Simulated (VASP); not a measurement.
# Si (P6/mmm) in VASP: a series of runs

The runs below take Si through relaxation of cell and atoms, with PBE.

Program: VASP 6.6.1. These are calculated values, not measurements. Logs are shortened: lines on timing, memory, paths and dates and some standing lists are left out, and cuts for length are marked.

**1. The cell of the first run**

The structure is hexagonal, space group P6/mmm (No. 191). Conventional cell: a = 2.527 Å, b = 2.527 Å, c = 2.373 Å, α = 90.00°, β = 90.00°, γ = 120.00°. Si (site symmetry 6/mmm) has 8 Si at 2.37 to 2.53 Å within 3.1 Å.

This isn't the form of Si at room conditions, which is diamond.

**2. Relaxation of cell and atoms, PBE, target pressure -2 GPa, at which the enthalpy is minimised**

Contents of INCAR:

```
ALGO = Normal
EDIFF = 1E-6
EDIFFG = -0.02
ENCUT = 600
GGA = PE
IBRION = 2
ISIF = 3
ISMEAR = 1
LASPH = True
LCHARG = False
LREAL = False
LWAVE = False
NELM = 60
NSW = 80
PREC = Accurate
PSTRESS = -20.0
SIGMA = 0.1
```

Contents of KPOINTS:

```
k-points
0
Gamma
  11 11 10
```

Contents of POSCAR:

```
Si
1.0
    2.5270000000      0.0000000000      0.0000000000
   -1.2635000000      2.1884460000      0.0000000000
    0.0000000000      0.0000000000      2.3730000000
Si
1
Direct
    0.0000000000      0.0000000000      0.0000000000
```

Potentials or basis: VASP PAW PBE potentials, release 64 (Si).

Run with:

```sh
$ cat potpaw_PBE.64/Si/POTCAR > POTCAR
$ mpirun -np 1 vasp_std > vasp.out
```

OUTCAR:

```text
EDIFF = 1E-6
   EDIFFG = -0.02
   ENCUT = 600
   GGA = PE
   IBRION = 2
   ISIF = 3
   ISMEAR = 1
   LASPH = True
   LREAL = False
   NELM = 60
   NSW = 80
   PREC = Accurate
   PSTRESS = -20.0

 ion  position               nearest neighbor table
   1  0.000  0.000  0.000-

  LATTYP: Found a hexagonal cell.
 ALAT       =     2.5270000000
 C/A-ratio  =     0.9390581717

  Lattice vectors:

 A1 = (   2.5270000000,   0.0000000000,   0.0000000000)
 A2 = (  -1.2635000000,   2.1884460000,   0.0000000000)
 A3 = (   0.0000000000,   0.0000000000,   2.3730000000)

Analysis of symmetry for initial positions (statically):
=====================================================================
 Subroutine PRICEL returns:
 Original cell was already a primitive cell.

 Routine SETGRP: Setting up the symmetry group for a
 hexagonal supercell.

 Subroutine GETGRP returns: Found 24 space group operations
 (whereof 24 operations were pure point group operations)
 out of a pool of 24 trial point group operations.

The static configuration has the point symmetry D_6h.

Analysis of symmetry for dynamics (positions and initial velocities):
=====================================================================
 Subroutine PRICEL returns:
 Original cell was already a primitive cell.

 Routine SETGRP: Setting up the symmetry group for a
 hexagonal supercell.

 Subroutine GETGRP returns: Found 24 space group operations
 (whereof 24 operations were pure point group operations)
 out of a pool of 24 trial point group operations.

The dynamic configuration has the point symmetry D_6h.

 Subroutine INISYM returns: Found 24 space group operations
 (whereof 24 operations are pure point group operations),
 and found     1 'primitive' translations

----------------------------------------------------------------------------------------

                                     Primitive cell

  volume of cell :      13.1232

  direct lattice vectors                    reciprocal lattice vectors
     2.527000000  0.000000000  0.000000000     0.395726157  0.228472624  0.000000000
    -1.263500000  2.188446000  0.000000000     0.000000000  0.456945248  0.000000000
     0.000000000  0.000000000  2.373000000     0.000000000  0.000000000  0.421407501

  length of vectors
     2.527000000  2.526999831  2.373000000     0.456945217  0.456945248  0.421407501

  position of ions in fractional coordinates (direct lattice)
     0.000000000  0.000000000  0.000000000

  ion indices of the primitive-cell ions
   primitive index   ion index
                 1           1

----------------------------------------------------------------------------------------
[... 54 lines left out ...]
   total plane-waves  NPLWV =   8000
   dimension x,y,z NGX =    20 NGY =   20 NGZ =   20
   dimension x,y,z NGXF=    40 NGYF=   40 NGZF=   40
   ions per type =               1
   NGX,Y,Z   is equivalent  to a cutoff of  13.16, 13.16, 14.01 a.u.
   NGXF,Y,Z  is equivalent  to a cutoff of  26.32, 26.32, 28.02 a.u.
 SYSTEM =  unknown system
   PREC   = accura    normal or accurate (medium, high low for compatibility)
   ISTART =      0    job   : 0-new  1-cont  2-samecut
   ICHARG =      2    charge: 1-file 2-atom 10-const
   ISPIN  =      1    spin polarized calculation?
   LNONCOLLINEAR =      F non collinear calculations
   LSORBIT =      F    spin-orbit coupling
   LASPH  =      T    aspherical Exc in radial PAW
   ENCUT  =  600.0 eV  44.10 Ry    6.64 a.u.   5.05  5.05  4.74*2*pi/ulx,y,z
   NELM   =     60;   NELMIN=  2; NELMDL= -5     # of ELM steps
   EDIFF  = 0.1E-05   stopping-criterion for ELM
   LREAL  =      F    real-space projection
   EDIFFG = -.2E-01   stopping-criterion for IOM
   NSW    =     80    number of steps for IOM
   IBRION =      2    ionic relax: 0-MD 1-quasi-New 2-CG
   NFREE  =      1    steps in history (QN), initial steepest desc. (CG)
   ISIF   =      3    stress and relaxation
   ISYM   =      2    0-nonsym 1-usesym 2-fastsym
   POTIM  = 0.5000    time-step for ionic-motion
   TEBEG  =    0.0;   TEEND  =   0.0 temperature during run
   PSTRESS=  -20.0 pullay stress
   NELECT =       4.0000    total number of electrons
   NUPDOWN=      -1.0000    fix difference up-down
   EMIN   =  10.00;   EMAX   =-10.00  energy-range for DOS
   EFERMI =   0.00;   METHOD = LEGACY
   ISMEAR =     1;   SIGMA  =   0.10  broadening in eV -4-tet -1-fermi 0-gaus
   EFERMI_NEDOS =   21; number of points for ismear=-14 and -15
   IALGO  =     38    algorithm
   IMIX   =      4    mixing-type and parameters
     AMIX     =   0.40;   BMIX     =  1.00
     AMIX_MAG =   1.60;   BMIX_MAG =  1.00
  volume/ion in A,a.u.               =      13.12        88.56
  Fermi-wavevector in a.u.,A,eV,Ry     =   1.101747  2.082000 16.515385  1.213847
  Thomas-Fermi vector in A             =   2.238179
   LORBIT       =      0    0 simple, 1 ext, 2 COOP (PROOUT), +10 PAW based schemes
   GGA     = PE    functional components
   LHFCALC =     F    Hartree Fock is set to
   AEXX    =    0.0000 exact exchange contribution
   IVDW    =     0    specifies the selected vdW correction
   LEPSILON=     F    determine dielectric tensor
   LRPA    =     F    only Hartree local field effects (RPA)
 conjugate gradient relaxation of ions
 non-spin polarized calculation
 Methfessel and Paxton  Order N= 1 SIGMA  =   0.10
  energy-cutoff  :      600.00
  volume of cell :       13.12
 maximum number of plane-waves:       450
   NGX = 11   NGY = 11   NGZ =  9

--------------------------------------- Ionic step        1  -------------------------------------------

 number of electron       4.0000000 magnetization

 Free energy of the ion-electron system (eV)
  ---------------------------------------------------
  ext. energy  EPLUGINS =         0.00000000
  ---------------------------------------------------
  free energy    TOTEN  =        -4.99631131 eV

  energy without entropy =       -4.99533351  energy(sigma->0) =       -4.99598538

 E-fermi :  11.3795     XC(G=0): -11.5269

 val. band max:       11.3697721595   @ k =   0.3636   0.0909   0.4000
 cond. band min:      11.3810403569   @ k =   0.4545   0.0000   0.4000
 fundamental gap:      0.0112681975
 Fermi energy:        11.3795158127

 k-point     1 :       0.0000    0.0000    0.0000
  band No.  band energies     occupation
      1      -3.9713      2.00000
      2      18.7953      0.00000
      3      20.0996      0.00000
      4      22.7988      0.00000
      5      22.7988      0.00000
      6      23.9131      0.00000
[... 428 lines left out ...]
--------------------------------------- Ionic step        7  -------------------------------------------

 number of electron       4.0000000 magnetization

 Free energy of the ion-electron system (eV)
  ---------------------------------------------------
  ext. energy  EPLUGINS =         0.00000000
  ---------------------------------------------------
  free energy    TOTEN  =        -5.10863812 eV

  energy without entropy =       -5.10973830  energy(sigma->0) =       -5.10900484

 E-fermi :   9.2251     XC(G=0): -10.8715

 val. band max:        9.1479548169   @ k =   0.2727   0.0000   0.0000
 cond. band min:       9.3086566038   @ k =   0.2727   0.0000   0.1000
 fundamental gap:      0.1607017869
 Fermi energy:         9.2250931755

 k-point     1 :       0.0000    0.0000    0.0000
  band No.  band energies     occupation
      1      -4.6417      2.00000
      2      16.5582      0.00000
      3      16.8331      0.00000
      4      18.8490      0.00000
      5      18.8490      0.00000
      6      21.1180      0.00000
[... 239 lines left out ...]
  energy  without entropy=       -5.1097382972  energy(sigma->0) =       -5.10900484

  enthalpy is  TOTEN    =        -5.3010134604 eV   P V=       -0.1923753420

 reached required accuracy - stopping structural energy minimisation
```

OSZICAR:

```text
N       E                     dE             d eps       ncg     rms          rms(c)
DAV:   1    -0.841172384691E+00   -0.84117E+00   -0.19202E+03  1236   0.575E+02
DAV:   2    -0.497211737039E+01   -0.41309E+01   -0.37306E+01  1650   0.449E+01
DAV:   3    -0.500711973430E+01   -0.35002E-01   -0.35029E-01  1446   0.461E+00
[... 41 lines left out ...]
   6 F= -.53009903E+01 E0= -.53013582E+01  d E =-.519898E-04
       N       E                     dE             d eps       ncg     rms          rms(c)
DAV:   1    -0.510865048274E+01    0.43837E-03   -0.64817E-04  1272   0.140E-01    0.244E-02
DAV:   2    -0.510864290691E+01    0.75758E-05   -0.52621E-06  1248   0.214E-02    0.139E-02
DAV:   3    -0.510863814582E+01    0.47611E-05   -0.53727E-06  1272   0.130E-02    0.459E-03
DAV:   4    -0.510863811840E+01    0.27415E-07   -0.18114E-08   600   0.145E-03
   7 F= -.53010135E+01 E0= -.53013802E+01  d E =-.231707E-04
```

CONTCAR:

```text
Si
   1.00000000000000
     2.6672041889214548    0.0000000000000000    0.0000000000000000
    -1.3336020944607274    2.3098663633037622   -0.0000000000000000
     0.0000000000000000   -0.0000000000000000    2.5014214666823351
  Si
     1
Direct
     0.0000000000000000    1.0000000000000000    0.0000000000000000

  0.00000000E+00  0.00000000E+00  0.00000000E+00
```

Wall time 29 s (1 thread of AMD EPYC 7R43 (Zen 3), shared host); peak memory 0.09 GiB.

What came out:

* Free energy: -5.1086 eV
* Relaxed volume: 15.41 Å³/atom
* Relaxed cell: a = 2.667 Å, b = 2.667 Å, c = 2.501 Å, α = 90.00°, β = 90.00°, γ = 120.00°
* Space group after relaxing (to 0.1 Å): P6/mmm (No. 191)
* Energy change on relaxing (the run minimises the enthalpy): -112.3 meV/atom
* Ionic steps: 7
* Pressure after relaxing: -2.0 GPa
* Band gap on the k mesh: zero (bands 2 and 3 overlap by 10.54 eV)

The path:
```csv
step,energy change (eV),largest force (eV/Å),pressure (GPa),volume (Å³)
1,0.0000,0.0000,20.74,13.12
2,-0.0527,0.0000,-9.21,16.99
3,-0.1122,0.0000,-2.03,15.42
4,-0.1128,0.0000,-1.71,15.37
5,-0.1126,0.0000,-1.84,15.38
6,-0.1128,0.0000,-1.78,15.37
7,-0.1123,0.0000,-2.02,15.41
```

Final structure:
```xyz
1
Lattice="2.6672 0.0000 0.0000 -1.3336 2.3099 0.0000 0.0000 0.0000 2.5014" Properties=species:S:1:pos:R:3 pbc="T T T"
Si   -1.3336    2.3099    0.0000
```

Levels at points of the mesh, in eV from the Fermi level:
```
           k point  band 1  band 2  band 3  band 4  band 5  band 6
(0.00, 0.00, 0.00)  -13.87    7.33    7.61    9.62    9.62   11.89
(0.00, 0.00, 0.50)   -9.16   -7.05   13.03   13.03   14.57   14.57
```

Caveat: the cell is relaxed towards a set pressure, so the run minimises the enthalpy, not the energy; the volume moved by over 15 % at a fixed basis, so the end points are rough. PBE usually gives volumes a little too large and moduli too small.

**3. Relaxation of cell and atoms, PBE**

Contents of INCAR:

```
  ALGO = Normal
  EDIFF = 1E-7
  EDIFFG = -0.02
  ENCUT = 600
  GGA = PE
  IBRION = 2
  ISIF = 3
  ISMEAR = 1
  LASPH = T
  LCHARG = F
  LREAL = F
  LWAVE = F
  NELM = 100
  NSW = 80
  PREC = Accurate
  SIGMA = 0.1
```

KPOINTS is that of step 2.

POSCAR is that of step 2.

Potentials or basis: VASP PAW PBE potentials, release 64 (Si).

Run with:

```sh
$ cat potpaw_PBE.64/Si/POTCAR > POTCAR
$ mpirun -np 1 vasp_std > vasp.out
```

It took 34 s on 1 thread of AMD EPYC 7R43 (Zen 3), shared host; peak memory 0.09 GiB.

The run converged. Its results:

- Free energy: -5.1105 eV
- Relaxed volume: 15.09 Å³/atom
- Relaxed cell: a = 2.647 Å, b = 2.647 Å, c = 2.487 Å, α = 90.00°, β = 90.00°, γ = 120.00°
- Space group after relaxing (to 0.1 Å): P6/mmm (No. 191)
- Energy gained by relaxing: 114.2 meV/atom
- Ionic steps: 7
- Pressure after relaxing: 0.2 GPa
- Band gap on the k mesh: zero (bands 2 and 3 overlap by 10.59 eV)

Step by step:
| step | energy change (eV) | largest force (eV/Å) | pressure (GPa) | volume (Å³) |
| --- | --- | --- | --- | --- |
| 1 | 0.0000 | 0.0000 | 20.74 | 13.12 |
| 2 | -0.0724 | 0.0000 | -7.96 | 16.62 |
| 3 | -0.1141 | 0.0000 | 0.00 | 15.12 |
| 4 | -0.1140 | 0.0000 | 0.31 | 15.08 |
| 5 | -0.1140 | 0.0000 | 0.06 | 15.09 |
| 6 | -0.1142 | 0.0000 | 0.21 | 15.09 |
| 7 | -0.1142 | 0.0000 | 0.20 | 15.09 |

Final structure:
```xyz
1
Lattice="2.6468 0.0000 0.0000 -1.3234 2.2922 0.0000 0.0000 0.0000 2.4868" Properties=species:S:1:pos:R:3 pbc="T T T"
Si   -1.3234    2.2922    0.0000
```

Levels at points of the mesh, in eV from the Fermi level:
| k point | band 1 | band 2 | band 3 | band 4 | band 5 |
| --- | --- | --- | --- | --- | --- |
| (0.00, 0.00, 0.00) | -14.05 | 7.33 | 7.70 | 9.88 | 9.88 |
| (0.00, 0.00, 0.50) | -9.26 | -7.19 | 13.38 | 13.38 | 14.70 |

**4. Relaxation of cell and atoms, PBE, target pressure 2 GPa, at which the enthalpy is minimised**

Contents of INCAR:

```
PREC = Accurate
ENCUT = 600
EDIFF = 1E-6
ISMEAR = 1
SIGMA = 0.1
LREAL = F
LASPH = T
NELM = 80
ALGO = Normal
ISIF = 3
LWAVE = F
LCHARG = F
GGA = PE
IBRION = 2
NSW = 80
EDIFFG = -0.02
PSTRESS = 20.0
```

Contents of KPOINTS:

```
regular mesh
0
Gamma
  11 11 10
```

POSCAR is that of step 3.

Potentials or basis: VASP PAW PBE potentials, release 64 (Si).

Run with:

```sh
$ cat potpaw_PBE.64/Si/POTCAR > POTCAR
$ mpirun -np 1 vasp_std > vasp.out
```

OUTCAR:

```text
PREC = Accurate
   ENCUT = 600
   EDIFF = 1E-6
   ISMEAR = 1
   LREAL = F
   LASPH = T
   NELM = 80
   ISIF = 3
   GGA = PE
   IBRION = 2
   NSW = 80
   EDIFFG = -0.02
   PSTRESS = 20.0

 ion  position               nearest neighbor table
   1  0.000  0.000  0.000-

  LATTYP: Found a hexagonal cell.
 ALAT       =     2.5270000000
 C/A-ratio  =     0.9390581717

  Lattice vectors:

 A1 = (   2.5270000000,   0.0000000000,   0.0000000000)
 A2 = (  -1.2635000000,   2.1884460000,   0.0000000000)
 A3 = (   0.0000000000,   0.0000000000,   2.3730000000)

Analysis of symmetry for initial positions (statically):
=====================================================================
 Subroutine PRICEL returns:
 Original cell was already a primitive cell.

 Routine SETGRP: Setting up the symmetry group for a
 hexagonal supercell.

 Subroutine GETGRP returns: Found 24 space group operations
 (whereof 24 operations were pure point group operations)
 out of a pool of 24 trial point group operations.

The static configuration has the point symmetry D_6h.

Analysis of symmetry for dynamics (positions and initial velocities):
=====================================================================
[... 135 lines left out ...]
   AEXX    =    0.0000 exact exchange contribution
   IVDW    =     0    specifies the selected vdW correction
   LEPSILON=     F    determine dielectric tensor
   LRPA    =     F    only Hartree local field effects (RPA)
 conjugate gradient relaxation of ions
 non-spin polarized calculation
 Methfessel and Paxton  Order N= 1 SIGMA  =   0.10
  energy-cutoff  :      600.00
  volume of cell :       13.12
 maximum number of plane-waves:       450
   NGX = 11   NGY = 11   NGZ =  9

--------------------------------------- Ionic step        1  -------------------------------------------

 number of electron       4.0000000 magnetization

 Free energy of the ion-electron system (eV)
  ---------------------------------------------------
  ext. energy  EPLUGINS =         0.00000000
  ---------------------------------------------------
  free energy    TOTEN  =        -4.99631131 eV

  energy without entropy =       -4.99533351  energy(sigma->0) =       -4.99598538

 E-fermi :  11.3795     XC(G=0): -11.5269

 val. band max:       11.3697721595   @ k =   0.3636   0.0909   0.4000
 cond. band min:      11.3810403569   @ k =   0.4545   0.0000   0.4000
 fundamental gap:      0.0112681975
 Fermi energy:        11.3795158127

 k-point     1 :       0.0000    0.0000    0.0000
  band No.  band energies     occupation
      1      -3.9713      2.00000
      2      18.7953      0.00000
      3      20.0996      0.00000
      4      22.7988      0.00000
      5      22.7988      0.00000
      6      23.9131      0.00000
[... 391 lines left out ...]
--------------------------------------- Ionic step        6  -------------------------------------------

 number of electron       4.0000000 magnetization

 Free energy of the ion-electron system (eV)
  ---------------------------------------------------
  ext. energy  EPLUGINS =         0.00000000
  ---------------------------------------------------
  free energy    TOTEN  =        -5.10865989 eV

  energy without entropy =       -5.10954829  energy(sigma->0) =       -5.10895602

 E-fermi :   9.7028     XC(G=0): -11.0255

 val. band max:        9.6652296408   @ k =   0.2727   0.0000   0.0000
 cond. band min:       9.7918697691   @ k =   0.2727   0.1818   0.1000
 fundamental gap:      0.1266401283
 Fermi energy:         9.7027837655

 k-point     1 :       0.0000    0.0000    0.0000
  band No.  band energies     occupation
      1      -4.4923      2.00000
      2      17.0438      0.00000
      3      17.4965      0.00000
      4      19.7931      0.00000
      5      19.7931      0.00000
      6      21.7833      0.00000
[... 239 lines left out ...]
  energy  without entropy=       -5.1095482934  energy(sigma->0) =       -5.10895602

  enthalpy is  TOTEN    =        -4.9235172206 eV   P V=        0.1851426650

 reached required accuracy - stopping structural energy minimisation
```

OSZICAR:

```text
N       E                     dE             d eps       ncg     rms          rms(c)
DAV:   1    -0.841172384691E+00   -0.84117E+00   -0.19202E+03  1236   0.575E+02
DAV:   2    -0.497211737039E+01   -0.41309E+01   -0.37306E+01  1650   0.449E+01
DAV:   3    -0.500711973430E+01   -0.35002E-01   -0.35029E-01  1446   0.461E+00
[... 36 lines left out ...]
   5 F= -.49233461E+01 E0= -.49236771E+01  d E =-.790007E-04
       N       E                     dE             d eps       ncg     rms          rms(c)
DAV:   1    -0.510873971948E+01   -0.18642E-03   -0.42114E-03  1374   0.364E-01    0.423E-02
DAV:   2    -0.510868383061E+01    0.55889E-04   -0.10610E-04  1266   0.792E-02    0.223E-02
DAV:   3    -0.510865963337E+01    0.24197E-04   -0.72723E-05  1380   0.462E-02    0.184E-03
DAV:   4    -0.510865988562E+01   -0.25226E-06   -0.25559E-06  1116   0.144E-02
   6 F= -.49235172E+01 E0= -.49238134E+01  d E =-.250085E-03
```

It took 31 s on 1 thread of AMD EPYC 7R43 (Zen 3), shared host; peak memory 0.09 GiB.

What came out:

```yaml
Free_energy: -5.1087 eV
Relaxed_volume: 14.83 Å³/atom
Relaxed_cell: a = 2.631 Å, b = 2.631 Å, c = 2.474 Å, α = 90.00°, β = 90.00°, γ = 120.00°
Space_group_after_relaxing_to_0.1_Å: P6/mmm (No. 191)
Energy_change_on_relaxing_the_run_minimises_the_enthalpy: -112.3 meV/atom
Ionic_steps: 6
Pressure_after_relaxing: 2.2 GPa
Band_gap_on_the_k_mesh: zero (bands 2 and 3 overlap by 10.64 eV)
```

The path:
| step | energy change (eV) | largest force (eV/Å) | pressure (GPa) | volume (Å³) |
| --- | --- | --- | --- | --- |
| 1 | 0.0000 | 0.0000 | 20.74 | 13.12 |
| 2 | -0.0888 | 0.0000 | -6.54 | 16.26 |
| 3 | -0.1125 | 0.0000 | 1.99 | 14.86 |
| 4 | -0.1120 | 0.0000 | 2.27 | 14.82 |
| 5 | -0.1122 | 0.0000 | 2.04 | 14.84 |
| 6 | -0.1123 | 0.0000 | 2.17 | 14.83 |

Final structure:
```cif
data_structure
_symmetry_space_group_name_H-M 'P 1'
_symmetry_Int_Tables_number 1
_cell_length_a 2.6308
_cell_length_b 2.6308
_cell_length_c 2.4745
_cell_angle_alpha 90.000
_cell_angle_beta 90.000
_cell_angle_gamma 120.000
_cell_volume 14.83
loop_
_atom_site_label
_atom_site_type_symbol
_atom_site_fract_x
_atom_site_fract_y
_atom_site_fract_z
_atom_site_occupancy
Si1 Si 0.00000 0.00000 0.00000 1
```

Levels at points of the mesh, in eV from the Fermi level:
```csv
k point,band 1,band 2,band 3,band 4,band 5
"(0.00, 0.00, 0.00)",-14.20,7.34,7.79,10.09,10.09
"(0.00, 0.00, 0.50)",-9.34,-7.30,13.66,13.66,14.81
```

Caveat: the cell is relaxed towards a set pressure, so the run minimises the enthalpy, not the energy. Zero-point motion and thermal expansion aren't in these numbers.

(Continued in part 2 of 2.)

The gap in the log of VASP goes by the Fermi energy; the results here count the filled bands.